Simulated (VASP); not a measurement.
# NiPt3 (Pm-3m) in VASP: a series of runs

The runs below take NiPt3 through single point, with PBEsol.

All numbers are computed with VASP 6.6.1; they aren't measurements. Logs are shortened: lines on timing, memory, paths and dates and some standing lists are left out, and cuts for length are marked.

### 1 The cell of the first run

Symmetry: Pm-3m, No. 221, cubic system. The conventional cell has a = 3.855 Å, b = 3.855 Å, c = 3.855 Å, α = 90.00°, β = 90.00°, γ = 90.00°. Ni (site symmetry m-3m) has 12 Pt at 2.73 Å as nearest neighbours. Around Pt (site symmetry 4/mmm) lie 4 Ni at 2.73 Å and 8 Pt at 2.73 Å.

The cell comes from a database or a generator and needn't be the stable form of this composition.

### 2 Single point, PBEsol, collinear spin, typed start (the database's cell and atoms)

Contents of INCAR:

```
PREC = Accurate ; ENCUT = 520
EDIFF = 1E-6 ; ISMEAR = 0
SIGMA = 0.1 ; LREAL = False
LASPH = True ; NELM = 150
ALGO = Normal ; ISIF = 2
LWAVE = False ; LCHARG = False
ISPIN = 2 ; MAGMOM = 2 0 0 0
LORBIT = 11 ; LMAXMIX = 4
GGA = PS ; NBANDS = 32
```

Contents of KPOINTS:

```
Automatic mesh
0
Gamma
  12 12 12
```

Contents of POSCAR:

```
NiPt3
1.0
    3.8550366000      0.0000000000      0.0000000000
    0.0000000000      3.8550366000      0.0000000000
    0.0000000000      0.0000000000      3.8550366000
Ni Pt
1 3
Direct
    0.0000000000      0.0000000000      0.0000000000
    0.0000000000      0.5000000000      0.5000000000
    0.5000000000      0.0000000000      0.5000000000
    0.5000000000      0.5000000000      0.0000000000
```

Potentials or basis: VASP PAW PBE potentials, release 64 (Ni, Pt).

Command:

```console
> cat potpaw_PBE.64/Ni/POTCAR potpaw_PBE.64/Pt/POTCAR > POTCAR
> mpirun -np 1 vasp_std > vasp.out
```

OUTCAR:

```text
PREC = Accurate
   ENCUT = 520
   EDIFF = 1E-6
   ISMEAR = 0
   LREAL = False
   LASPH = True
   NELM = 150
   ISIF = 2
   ISPIN = 2
   LORBIT = 11
   GGA = PS

 ion  position               nearest neighbor table
   1  0.000  0.000  0.000-   2 2.73   3 2.73   4 2.73   2 2.73   3 2.73   2 2.73   4 2.73   2 2.73
                             3 2.73   4 2.73   3 2.73   4 2.73
   2  0.000  0.500  0.500-   1 2.73   3 2.73   4 2.73   1 2.73   4 2.73   1 2.73   3 2.73   1 2.73
                             3 2.73   4 2.73   4 2.73   3 2.73
   3  0.500  0.000  0.500-   1 2.73   2 2.73   4 2.73   1 2.73   4 2.73   2 2.73   4 2.73   4 2.73
                             1 2.73   2 2.73   1 2.73   2 2.73
   4  0.500  0.500  0.000-   1 2.73   2 2.73   3 2.73   2 2.73   3 2.73   1 2.73   3 2.73   3 2.73
                             1 2.73   2 2.73   2 2.73   1 2.73

  LATTYP: Found a simple cubic cell.
 ALAT       =     3.8550366000

  Lattice vectors:

 A1 = (   3.8550366000,   0.0000000000,   0.0000000000)
 A2 = (   0.0000000000,   3.8550366000,   0.0000000000)
 A3 = (   0.0000000000,   0.0000000000,   3.8550366000)

Analysis of symmetry for initial positions (statically):
=====================================================================
 Subroutine PRICEL returns:
 Original cell was already a primitive cell.

 Routine SETGRP: Setting up the symmetry group for a
 simple cubic supercell.

 Subroutine GETGRP returns: Found 48 space group operations
 (whereof 48 operations were pure point group operations)
 out of a pool of 48 trial point group operations.

The static configuration has the point symmetry O_h .

Analysis of symmetry for dynamics (positions and initial velocities):
=====================================================================
 Subroutine PRICEL returns:
 Original cell was already a primitive cell.

 Routine SETGRP: Setting up the symmetry group for a
 simple cubic supercell.

 Subroutine GETGRP returns: Found 48 space group operations
 (whereof 48 operations were pure point group operations)
 out of a pool of 48 trial point group operations.

The dynamic configuration has the point symmetry O_h .

Analysis of structural, dynamic, and magnetic symmetry:
=====================================================================
 Subroutine PRICEL returns:
 Original cell was already a primitive cell.

[... 132 lines left out ...]
  volume/ion in A,a.u.               =      14.32        96.65
  Fermi-wavevector in a.u.,A,eV,Ry     =   1.452333  2.744512 28.698392  2.109272
  Thomas-Fermi vector in A             =   2.569727
   LORBIT       =     11    0 simple, 1 ext, 2 COOP (PROOUT), +10 PAW based schemes
   GGA     = PS    functional components
   LHFCALC =     F    Hartree Fock is set to
   AEXX    =    0.0000 exact exchange contribution
   IVDW    =     0    specifies the selected vdW correction
   LEPSILON=     F    determine dielectric tensor
   LRPA    =     F    only Hartree local field effects (RPA)
 spin polarized calculation
 Gauss-broadening in eV      SIGMA  =   0.10
  energy-cutoff  :      520.00
  volume of cell :       57.29
 maximum number of plane-waves:      1568
 NGX is ok and might be reduce to    30
   NGX = 15   NGY = 15   NGZ = 15

 number of electron      40.0000009 magnetization       0.9993097

 Free energy of the ion-electron system (eV)
  ---------------------------------------------------
  ext. energy  EPLUGINS =         0.00000000
  ---------------------------------------------------
  free energy    TOTEN  =       -27.27532999 eV

  energy without entropy =      -27.24135603  energy(sigma->0) =      -27.25834301

 E-fermi :  10.4190     XC(G=0): -13.4586

 val. band max:       10.4182984968   @ k =   0.0000   0.0000   0.0000
 cond. band min:      10.4196354679   @ k =   0.3333   0.3333   0.1667
 fundamental gap:      0.0013369711
 Fermi energy:        10.4190464426

 spin component 1

 k-point     1 :       0.0000    0.0000    0.0000
  band No.  band energies     occupation
      1       0.4413      1.00000
      2       3.1521      1.00000
      3       4.1964      1.00000
      4       4.1964      1.00000
      5       4.1964      1.00000
      6       4.2339      1.00000
[... 829 lines left out ...]
     31      23.8536      0.00000
     32      25.9116      0.00000

 [... further k-points ...]

 spin component 2

 k-point     1 :       0.0000    0.0000    0.0000
  band No.  band energies     occupation
      1       0.4534      1.00000
      2       3.2029      1.00000
      3       4.2871      1.00000
      4       4.2871      1.00000
      5       4.2871      1.00000
      6       4.3131      1.00000
[... 829 lines left out ...]
     31      23.9017      0.00000
     32      25.9679      0.00000

 [... further k-points ...]
[... 5 lines left out ...]
  --------------------------------------------------------------------------------------
  -------------------------------------------------------------------------------------
  Total       -2.3283487     -2.3283487     -2.3283487      0.0000000     -0.0000000      0.0000000
  in kB      -65.1138071    -65.1138071    -65.1138071      0.0000000     -0.0000000      0.0000000
  external PRESSURE =     -65.1138071 kB  Pullay stress =       0.0000000 kB

 VOLUME and BASIS-vectors are now :
 -----------------------------------------------------------------------------
  energy-cutoff  :      520.00
  volume of cell :       57.29
      direct lattice vectors                 reciprocal lattice vectors
     3.855036600  0.000000000  0.000000000     0.259400909  0.000000000  0.000000000
     0.000000000  3.855036600  0.000000000     0.000000000  0.259400909  0.000000000
     0.000000000  0.000000000  3.855036600     0.000000000  0.000000000  0.259400909

 POSITION                                       TOTAL-FORCE (eV/Angst)
 -----------------------------------------------------------------------------------
      0.00000      0.00000      0.00000         0.000000      0.000000      0.000000
      0.00000      1.92752      1.92752         0.000000      0.000000      0.000000
      1.92752      0.00000      1.92752         0.000000      0.000000      0.000000
      1.92752      1.92752      0.00000         0.000000      0.000000      0.000000
 -----------------------------------------------------------------------------------
    total drift:                                0.000000      0.000000     -0.000000

  FREE ENERGIE OF THE ION-ELECTRON SYSTEM (eV)
  ---------------------------------------------------
  free  energy   TOTEN  =       -27.2753299921 eV

  energy  without entropy=      -27.2413560295  energy(sigma->0) =      -27.25834301

 total charge

# of ion       s       p       d       tot
------------------------------------------
    1        0.395   0.416   8.312   9.122
    2        0.663   0.625   8.022   9.310
    3        0.663   0.625   8.022   9.310
    4        0.663   0.625   8.022   9.310
--------------------------------------------------
tot          2.383   2.292  32.376  37.052

 magnetization (x)

# of ion       s       p       d       tot
------------------------------------------
    1       -0.002  -0.002   0.646   0.643
    2       -0.002  -0.011   0.135   0.122
    3       -0.002  -0.011   0.135   0.122
    4       -0.002  -0.011   0.135   0.122
--------------------------------------------------
tot         -0.008  -0.034   1.050   1.009
```

OSZICAR:

```text
N       E                     dE             d eps       ncg     rms          rms(c)
DAV:   1     0.281147420340E+03    0.28115E+03   -0.18845E+04 10784   0.137E+03
[... 11 lines left out ...]
DAV:  13    -0.272760578619E+02    0.21876E-02   -0.14241E-02 13512   0.201E+00    0.486E-01
DAV:  14    -0.272756900972E+02    0.36776E-03   -0.10042E-03 15016   0.493E-01    0.321E-01
DAV:  15    -0.272752274118E+02    0.46269E-03   -0.32626E-04 14080   0.346E-01    0.167E-01
DAV:  16    -0.272752851535E+02   -0.57742E-04   -0.12755E-04 15312   0.136E-01    0.746E-02
DAV:  17    -0.272753259686E+02   -0.40815E-04   -0.45443E-05 14680   0.970E-02    0.322E-02
DAV:  18    -0.272753302331E+02   -0.42645E-05   -0.91050E-06 12200   0.431E-02    0.129E-02
DAV:  19    -0.272753299921E+02    0.24093E-06   -0.10200E-06  6376   0.146E-02
   1 F= -.27275330E+02 E0= -.27258343E+02  d E =-.339740E-01  mag=     0.9988
```

It took 5.9 min on 1 thread of Intel Xeon Platinum 8259CL at 2.50GHz (Skylake/Cascade Lake), shared host; peak memory 0.35 GiB.

Results:

```yaml
Free_energy: -27.2753 eV
Pressure: -6.5 GPa
Band_gap_on_the_k_mesh: none (metal or under the smearing width)
Net_moment: 1.00 μB per cell
Site_moments: Ni +0.64; Pt +0.12 μB
Valence_electrons_inside_the_program's_atomic_spheres: Ni 9.12; Pt 9.31
```

Caveat: the PAW data sets were made with another functional, which shifts forces and pressure a little. Spin-orbit coupling is left out, which matters for the levels of Pt.

### 3 Single point, PBEsol, collinear spin, typed start (strained and moved within the space group)

Contents of INCAR:

```
SYSTEM = NiPt3
PREC = Accurate
ENCUT = 520
EDIFF = 1E-6
ISMEAR = 0
SIGMA = 0.1
LREAL = .FALSE.
LASPH = .TRUE.
NELM = 150
ALGO = Normal
ISIF = 2
LWAVE = .FALSE.
LCHARG = .TRUE.
ISPIN = 2
MAGMOM = 0.73 0.14 0.14 0.14
LORBIT = 11
LMAXMIX = 4
GGA = PS
LELF = .TRUE.
LVHAR = .TRUE.
NBANDS = 32
```

Contents of KPOINTS:

```
regular mesh
0
G
  12 12 12
  0 0 0
```

Contents of POSCAR:

```
NiPt3
1.0
    4.0229619943      0.0000000000      0.0000000000
    0.0000000000      4.0229619943      0.0000000000
    0.0000000000      0.0000000000      4.0229619943
Ni Pt
1 3
Direct
    0.0000000000      0.0000000000      0.0000000000
    0.0000000000      0.5000000000      0.5000000000
    0.5000000000      0.0000000000      0.5000000000
    0.5000000000      0.5000000000      0.0000000000
```

Potentials or basis: VASP PAW PBE potentials, release 64 (Ni, Pt).

Command:

```console
> cat potpaw_PBE.64/Ni/POTCAR potpaw_PBE.64/Pt/POTCAR > POTCAR
> mpirun -np 1 vasp_std > vasp.out
```

Wall time 6.3 min (1 thread of Intel Xeon Platinum 8259CL at 2.50GHz (Skylake/Cascade Lake), shared host); peak memory 0.37 GiB.

It converged, with:

```
Free energy                                           : -26.3711 eV
Pressure                                              : -27.5 GPa
Band gap on the k mesh                                : none (metal or under the smearing width)
Net moment                                            : 1.31 μB per cell
Site moments                                          : Ni +0.80; Pt +0.18 μB
Valence electrons inside the program's atomic spheres : Ni 8.91; Pt 9.03
```

Levels at points of the mesh, in eV from the Fermi level:
Spin up:
```csv
k point,band 18,band 19,band 20,band 21,band 22,band 23,band 24,band 25
"(0.00, 0.00, 0.00)",0.12,0.47,0.47,0.47,2.01,2.01,2.01,7.45
"(0.50, 0.00, 0.00)",-1.35,-0.94,-0.64,-0.46,0.48,6.39,6.97,7.06
"(0.50, 0.50, 0.00)",-1.42,-1.42,-1.24,0.27,1.19,1.75,1.75,9.37
"(0.50, 0.50, 0.50)",-0.03,-0.03,-0.03,-0.02,0.11,0.11,0.11,4.59
```
Spin down:
| k point | band 18 | band 19 | band 20 | band 21 | band 22 | band 23 |
| --- | --- | --- | --- | --- | --- | --- |
| (0.00, 0.00, 0.00) | 0.26 | 0.61 | 0.61 | 0.61 | 2.01 | 2.01 |
| (0.50, 0.00, 0.00) | -0.74 | -0.53 | -0.38 | 0.26 | 0.62 | 6.54 |
| (0.50, 0.50, 0.00) | -0.81 | -0.64 | -0.64 | 0.89 | 1.47 | 1.86 |
| (0.50, 0.50, 0.50) | 0.06 | 0.06 | 0.06 | 0.06 | 0.24 | 0.24 |

Caveat: so large a pressure means that the cell lies far from this level's equilibrium, or that cutoff or potentials fall short; the potentials were made for another functional, which shifts forces and pressure.
